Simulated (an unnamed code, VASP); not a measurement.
# DyN: VASP beside the unnamed code

One calculation is typed for both programs; each brings its own data sets and cutoff. How far apart do they land?

Program: the unnamed code. Level of theory: plane waves, with VASP 6.6.1 beside it; band structure at LDA, band structure at PBE and band structure at r2SCAN. Results are calculated unless marked as measured.

In doubt: a part-filled 4f shell, where there is one, can sit in one of many states, so energies may not be the lowest and differences between runs may mislead; derivatives with an open 4f shell can jump between states, which bears on forces and vibrations.

## 1. The structure

The structure is cubic, space group Fm-3m (No. 225). The conventional cell has a = 4.905 Å, b = 4.905 Å, c = 4.905 Å, α = 90.00°, β = 90.00°, γ = 90.00°. Nearest to Dy lie 6 N at 2.45 Å. Nearest to N lie 6 Dy at 2.45 Å. Farther neighbours and most contacts between anions are not listed.

Coordinates:

```cif
data_structure
_symmetry_space_group_name_H-M 'Fm-3m'
_symmetry_Int_Tables_number 225
_cell_length_a 4.9050
_cell_length_b 4.9050
_cell_length_c 4.9050
_cell_angle_alpha 90.000
_cell_angle_beta 90.000
_cell_angle_gamma 90.000
_cell_volume 118.01
loop_
_atom_site_label
_atom_site_type_symbol
_atom_site_symmetry_multiplicity
_atom_site_Wyckoff_symbol
_atom_site_fract_x
_atom_site_fract_y
_atom_site_fract_z
_atom_site_occupancy
Dy1 Dy 4 a 0.00000 0.00000 0.00000 1
N1 N 4 b 0.50000 0.00000 0.00000 1
```

## 2. VASP: band structure, LDA

The same path points are solved in both programs, so levels can be compared one by one.

Lines of VASP's logs that name or quote its potential files are left out.

Contents of INCAR:

```
SYSTEM = DyN
PREC = Accurate
ENCUT = 460
EDIFF = 1E-06
NELM = 100
ISMEAR = 0
SIGMA = 0.03
LREAL = .FALSE.
ALGO = Normal
GGA = CA
NBANDS = 25
ISPIN = 2
MAGMOM = 5 0
LMAXMIX = 6
LORBIT = 11
LWAVE = .FALSE.
LCHARG = .FALSE.
KPAR = 4
```

Contents of POSCAR:

```
DyN
1.0
    0.0000000000      2.4525000000      2.4525000000
    2.4525000000      0.0000000000      2.4525000000
    2.4525000000      2.4525000000      0.0000000000
Dy N
1 1
Direct
    0.0000000000      0.0000000000      0.0000000000
    0.5000000000      0.5000000000      0.5000000000
```

Contents of KPOINTS:

```
Automatic mesh
0
Gamma
8 8 8
0 0 0
```

Contents of KPOINTS_OPT:

```
Line mode
10
Line-mode
Reciprocal
  0.00000000   0.00000000   0.00000000 GAMMA
  0.50000000   0.00000000   0.50000000 X

  0.50000000   0.00000000   0.50000000 X
  0.50000000   0.25000000   0.75000000 W

  0.50000000   0.25000000   0.75000000 W
  0.37500000   0.37500000   0.75000000 K

  0.37500000   0.37500000   0.75000000 K
  0.00000000   0.00000000   0.00000000 GAMMA

  0.00000000   0.00000000   0.00000000 GAMMA
  0.50000000   0.50000000   0.50000000 L

  0.50000000   0.50000000   0.50000000 L
  0.62500000   0.25000000   0.62500000 U

  0.62500000   0.25000000   0.62500000 U
  0.50000000   0.25000000   0.75000000 W

  0.50000000   0.25000000   0.75000000 W
  0.50000000   0.50000000   0.50000000 L

  0.50000000   0.50000000   0.50000000 L
  0.37500000   0.37500000   0.75000000 K

  0.62500000   0.25000000   0.62500000 U
  0.50000000   0.00000000   0.50000000 X
```

Potentials, in the order of the species: Dy and N (PBE family, release 64).

Started as:

```bash
> mpirun -np 4 vasp_std
```

Numbers of over 12 decimals in the logs are rounded to 6 here.

The log of the run:

```text
[banner, memory and clock lines left out]
running    4 mpi-ranks, on    1 nodes
 distrk:  each k-point on    1 cores,    4 groups
 distr:  one band on    1 cores,    1 groups

 POSCAR found type information on POSCAR DyN
 POSCAR found :  2 types and       2 ions
|                                                                             |
|               ----> ADVICE to this user running VASP <----                  |
|                                                                             |
|     You enforced a specific xc type in the INCAR file but a different       |
|     [... a line on the potential file left out ...]
|     I HOPE YOU KNOW WHAT YOU ARE DOING!                                     |
|                                                                             |

 LDA part: xc-table for (Slater(with rela. corr.)+CA(PZ))
 , standard interpolation
 POSCAR, INCAR and KPOINTS ok, starting setup
 FFT: planning ... GRIDC
 FFT: planning ... GRID_SOFT
 FFT: planning ... GRID
 WAVECAR not read
 entering main loop
       N       E                     dE             d eps       ncg     rms          rms(c)
DAV:   1     0.119532925201E+03    0.11953E+03   -0.81845E+03  4209   0.502E+03
DAV:   2    -0.790450262235E+01   -0.12744E+03   -0.11221E+03  3997   0.430E+02
DAV:   3    -0.221491483120E+02   -0.14245E+02   -0.13765E+02  3817   0.978E+01
DAV:   4    -0.244321582161E+02   -0.22830E+01   -0.22581E+01  5396   0.243E+01
DAV:   5    -0.244820704340E+02   -0.49912E-01   -0.49875E-01  4147   0.560E+00    0.325E+01
DAV:   6    -0.597496723222E+02   -0.35268E+02   -0.10211E+02  3600   0.337E+02    0.463E+02
DAV:   7    -0.454961549797E+02    0.14254E+02   -0.50405E+00  4264   0.378E+01    0.413E+02
DAV:   8    -0.202896805321E+02    0.25206E+02   -0.52939E+01  4308   0.106E+02    0.128E+02
DAV:   9    -0.205861484329E+02   -0.29647E+00   -0.20907E+00  5079   0.120E+01    0.628E+01
DAV:  10    -0.225381308231E+02   -0.19520E+01   -0.12606E+01  3622   0.114E+02    0.721E+01
DAV:  11    -0.260915932907E+02   -0.35535E+01   -0.50987E+00  5389   0.517E+01    0.868E+01
DAV:  12    -0.265887225665E+02   -0.49713E+00   -0.31124E-01  4498   0.585E+00    0.958E+01
DAV:  13    -0.275108934083E+02   -0.92217E+00   -0.10719E-01  4979   0.917E+00    0.104E+02
DAV:  14    -0.276084078925E+02   -0.97514E-01   -0.16768E-02  4928   0.172E+00    0.115E+02
[...]
DAV:  43    -0.204333008624E+02   -0.34477E-04   -0.96544E-04  4852   0.431E-01    0.417E-01
DAV:  44    -0.204332006308E+02    0.10023E-03   -0.49706E-04  5028   0.301E-01    0.498E-01
DAV:  45    -0.204329936828E+02    0.20695E-03   -0.10168E-03  3656   0.791E-01    0.632E-01
DAV:  46    -0.204329459019E+02    0.47781E-04   -0.38795E-04  5252   0.432E-01    0.406E-01
DAV:  47    -0.204329411966E+02    0.47053E-05   -0.53981E-05  5393   0.207E-01    0.303E-01
DAV:  48    -0.204329424250E+02   -0.12284E-05   -0.15020E-05  4768   0.106E-01    0.183E-01
DAV:  49    -0.204329381183E+02    0.43066E-05   -0.22277E-05  2712   0.116E-01    0.710E-02
DAV:  50    -0.204329372091E+02    0.90927E-06   -0.95881E-06  2301   0.403E-02
   1 F= -.20432937E+02 E0= -.20428194E+02  d E =-.948620E-02  mag=     5.0111
 Start KPOINTS_OPT (optional k-point list driver)
k-point batch [1-29\100]
       N       E                     dE             ncg
DAV:   1    -0.175793510532E+04   -0.25437E+05     4094
DAV:   2    -0.503362802977E+04   -0.32757E+04     4005
DAV:   3    -0.540189485813E+04   -0.36827E+03     3553
DAV:   4    -0.546692450722E+04   -0.65030E+02     5401
DAV:   5    -0.546851686554E+04   -0.15924E+01     3981
DAV:   6    -0.546863660626E+04   -0.11974E+00     5172
DAV:   7    -0.546863924652E+04   -0.26403E-02     3960
DAV:   8    -0.546863939096E+04   -0.14445E-03     5098
DAV:   9    -0.546863939423E+04   -0.32691E-05     3034
DAV:  10    -0.546863939441E+04   -0.17836E-06     2088
[...]
k-point batch [88-100\100]
       N       E                     dE             ncg
DAV:   1     0.135862129503E+05   -0.13470E+05     1892
DAV:   2     0.122162578493E+05   -0.13700E+04     1828
DAV:   3     0.120645119450E+05   -0.15175E+03     1613
DAV:   4     0.120362021410E+05   -0.28310E+02     2415
DAV:   5     0.120355933602E+05   -0.60878E+00     1846
DAV:   6     0.120355408700E+05   -0.52490E-01     2219
DAV:   7     0.120355392443E+05   -0.16258E-02     1848
DAV:   8     0.120355391748E+05   -0.69404E-04     2264
DAV:   9     0.120355391730E+05   -0.18075E-05     1400
DAV:  10     0.120355391729E+05   -0.95162E-07      856
```

OUTCAR, selected parts (step 2):

```text
ion  position               nearest neighbor table
   1  0.000  0.000  0.000-   2 2.45   2 2.45   2 2.45   2 2.45   2 2.45   2 2.45
   2  0.500  0.500  0.500-   1 2.45   1 2.45   1 2.45   1 2.45   1 2.45   1 2.45

  LATTYP: Found a face centered cubic cell.
 ALAT       =     4.9050000000

 Subroutine GETGRP returns: Found 48 space group operations
 (whereof 48 operations were pure point group operations)

The static configuration has the point symmetry O_h .

 Found     29 irreducible k-points:

   k-points           NKPTS =     29   k-points in BZ     NKDIM =     29   number of bands    NBANDS=     25

   dimension x,y,z NGX =    24 NGY =   24 NGZ =   24
   dimension x,y,z NGXF=    48 NGYF=   48 NGZF=   48

   ENCUT  =  460.0 eV  33.81 Ry    5.81 a.u.   6.07  6.07  6.07*2*pi/ulx,y,z

   NELECT =      25.0000    total number of electrons

 k-points in reciprocal lattice and weights: Automatic mesh
   0.00000000  0.00000000  0.00000000       0.002
   0.12500000  0.00000000  0.00000000       0.016
   0.25000000  0.00000000  0.00000000       0.016
   0.37500000  0.00000000  0.00000000       0.016
   0.50000000  0.00000000  0.00000000       0.008
   0.12500000  0.12500000  0.00000000       0.012
   0.25000000  0.12500000  0.00000000       0.047
   0.37500000  0.12500000  0.00000000       0.047
   0.50000000  0.12500000  0.00000000       0.047
[...]
-0.37500000  0.50000000  0.12500000       0.023
  -0.25000000  0.50000000  0.25000000       0.012

 average (electrostatic) potential at core
       1 -38.2950       2 -63.6462

 E-fermi :   3.4968

 spin component 1
 k-point     1 :       0.0000    0.0000    0.0000
  band No.  band energies     occupation
    ...
     11       0.0964      1.00000
     12       0.0964      1.00000
     13       3.4312      0.99901
     14       3.4312      0.99901
     15       3.4312      0.99901
     16       6.2657      0.00000
     17       6.2657      0.00000
     18       6.2657      0.00000
     19       6.9289      0.00000
     20       8.3765      0.00000
    ...

 k-point     2 :       0.1250    0.0000    0.0000
  band No.  band energies     occupation
    ...
     11       0.0750      1.00000
     12       0.0972      1.00000
     13       2.4947      1.00000
     14       2.8604      1.00000
     15       2.8604      1.00000
     16       6.4318      0.00000
     17       6.6827      0.00000
     18       6.6827      0.00000
     19       7.8384      0.00000
     20       9.1953      0.00000
    ...

 k-point     3 :       0.2500    0.0000    0.0000
  band No.  band energies     occupation
    ...
     11       0.0947      1.00000
     12       0.0990      1.00000
     13       1.0516      1.00000
     14       1.8605      1.00000
     15       1.8605      1.00000
     16       6.9308      0.00000
     17       7.7364      0.00000
     18       7.7364      0.00000
     19       9.4468      0.00000
     20      10.9518      0.00000
    ...

 k-point     4 :       0.3750    0.0000    0.0000
  band No.  band energies     occupation
    ...
     11       0.0567      1.00000
     12       0.1007      1.00000
     13       0.2331      1.00000
     14       1.0473      1.00000
     15       1.0473      1.00000
     16       7.9367      0.00000
     17       9.0516      0.00000
     18       9.0516      0.00000
     19      10.4654      0.00000
     20      12.7770      0.00000
    ...

 k-point     5 :       0.5000    0.0000    0.0000
  band No.  band energies     occupation
    ...
     11      -0.0107      1.00000
     12       0.1015      1.00000
     13       0.1866      1.00000
     14       0.6928      1.00000
     15       0.6928      1.00000
     16       8.8166      0.00000
     17       9.7505      0.00000
     18       9.7505      0.00000
     19      10.3232      0.00000
     20      13.7912      0.00000
    ...

 k-point     6 :       0.1250    0.1250    0.0000
  band No.  band energies     occupation
    ...
     11       0.0768      1.00000
     12       0.0772      1.00000
     13       1.9344      1.00000
     14       3.1124      1.00000
     15       3.1124      1.00000
     16       5.6239      0.00000
     17       7.2569      0.00000
     18       7.2569      0.00000
     19       7.5568      0.00000
     20       8.6152      0.00000
    ...

  Total       -2.6218761     -2.6218761     -2.6218761     -0.0000000      0.0000000      0.0000000
  in kB     -142.3854805   -142.3854805   -142.3854805     -0.0000000      0.0000000      0.0000000
  external PRESSURE =    -142.3854805 kB  Pullay stress =       0.0000000 kB

  energy-cutoff  :      460.00
  volume of cell :       29.50
      direct lattice vectors                 reciprocal lattice vectors
     0.000000000  2.452500000  2.452500000    -0.203873598  0.203873598  0.203873598
     2.452500000  0.000000000  2.452500000     0.203873598 -0.203873598  0.203873598
     2.452500000  2.452500000  0.000000000     0.203873598  0.203873598 -0.203873598

 POSITION                                       TOTAL-FORCE (eV/Angst)
 -----------------------------------------------------------------------------------
      0.00000      0.00000      0.00000        -0.000000      0.000000     -0.000000
      2.45250      2.45250      2.45250         0.000000     -0.000000      0.000000
 -----------------------------------------------------------------------------------
    total drift:                                0.000000     -0.000000     -0.000000

  FREE ENERGIE OF THE ION-ELECTRON SYSTEM (eV)
  ---------------------------------------------------
  free  energy   TOTEN  =       -20.4329372091 eV

  energy  without entropy=      -20.4234510133  energy(sigma->0) =      -20.42819411

 total charge
# of ion       s       p       d       f       tot
--------------------------------------------------
    1        2.100   5.878   0.652   9.084  17.714
    2        1.239   2.364   0.000   0.000   3.603
--------------------------------------------------
tot          3.339   8.242   0.652   9.084  21.316

 magnetization (x)
# of ion       s       p       d       f       tot
--------------------------------------------------
    1        0.004  -0.043   0.022   4.856   4.839
    2        0.001   0.084   0.000   0.000   0.085
--------------------------------------------------
tot          0.005   0.040   0.022   4.856   4.923

[... 6 further parts left out ...]
```

The cell holds one magnetic atom, so no antiferromagnetic order fits into it. Without U or exact exchange the f electrons of Dy come out too delocalised, which can shrink the cell and pin f bands at the Fermi level. The PAW data sets were made with PBE, a small mismatch for LDA.

(Part 1 of 3 ends here.)

[Lines on the potential files, build, host, timing and source positions are cut from VASP's logs without a mark.]

[Logs are printed without paths, hosts, clocks, repeated set-up lines and the standing remarks that a program may print on its own settings, such as how far it seeks lower states.]

[Hosts, paths, dates, database ids (printed as entryN), source tags and the programs' standing remarks are cut or masked in the printed files.]
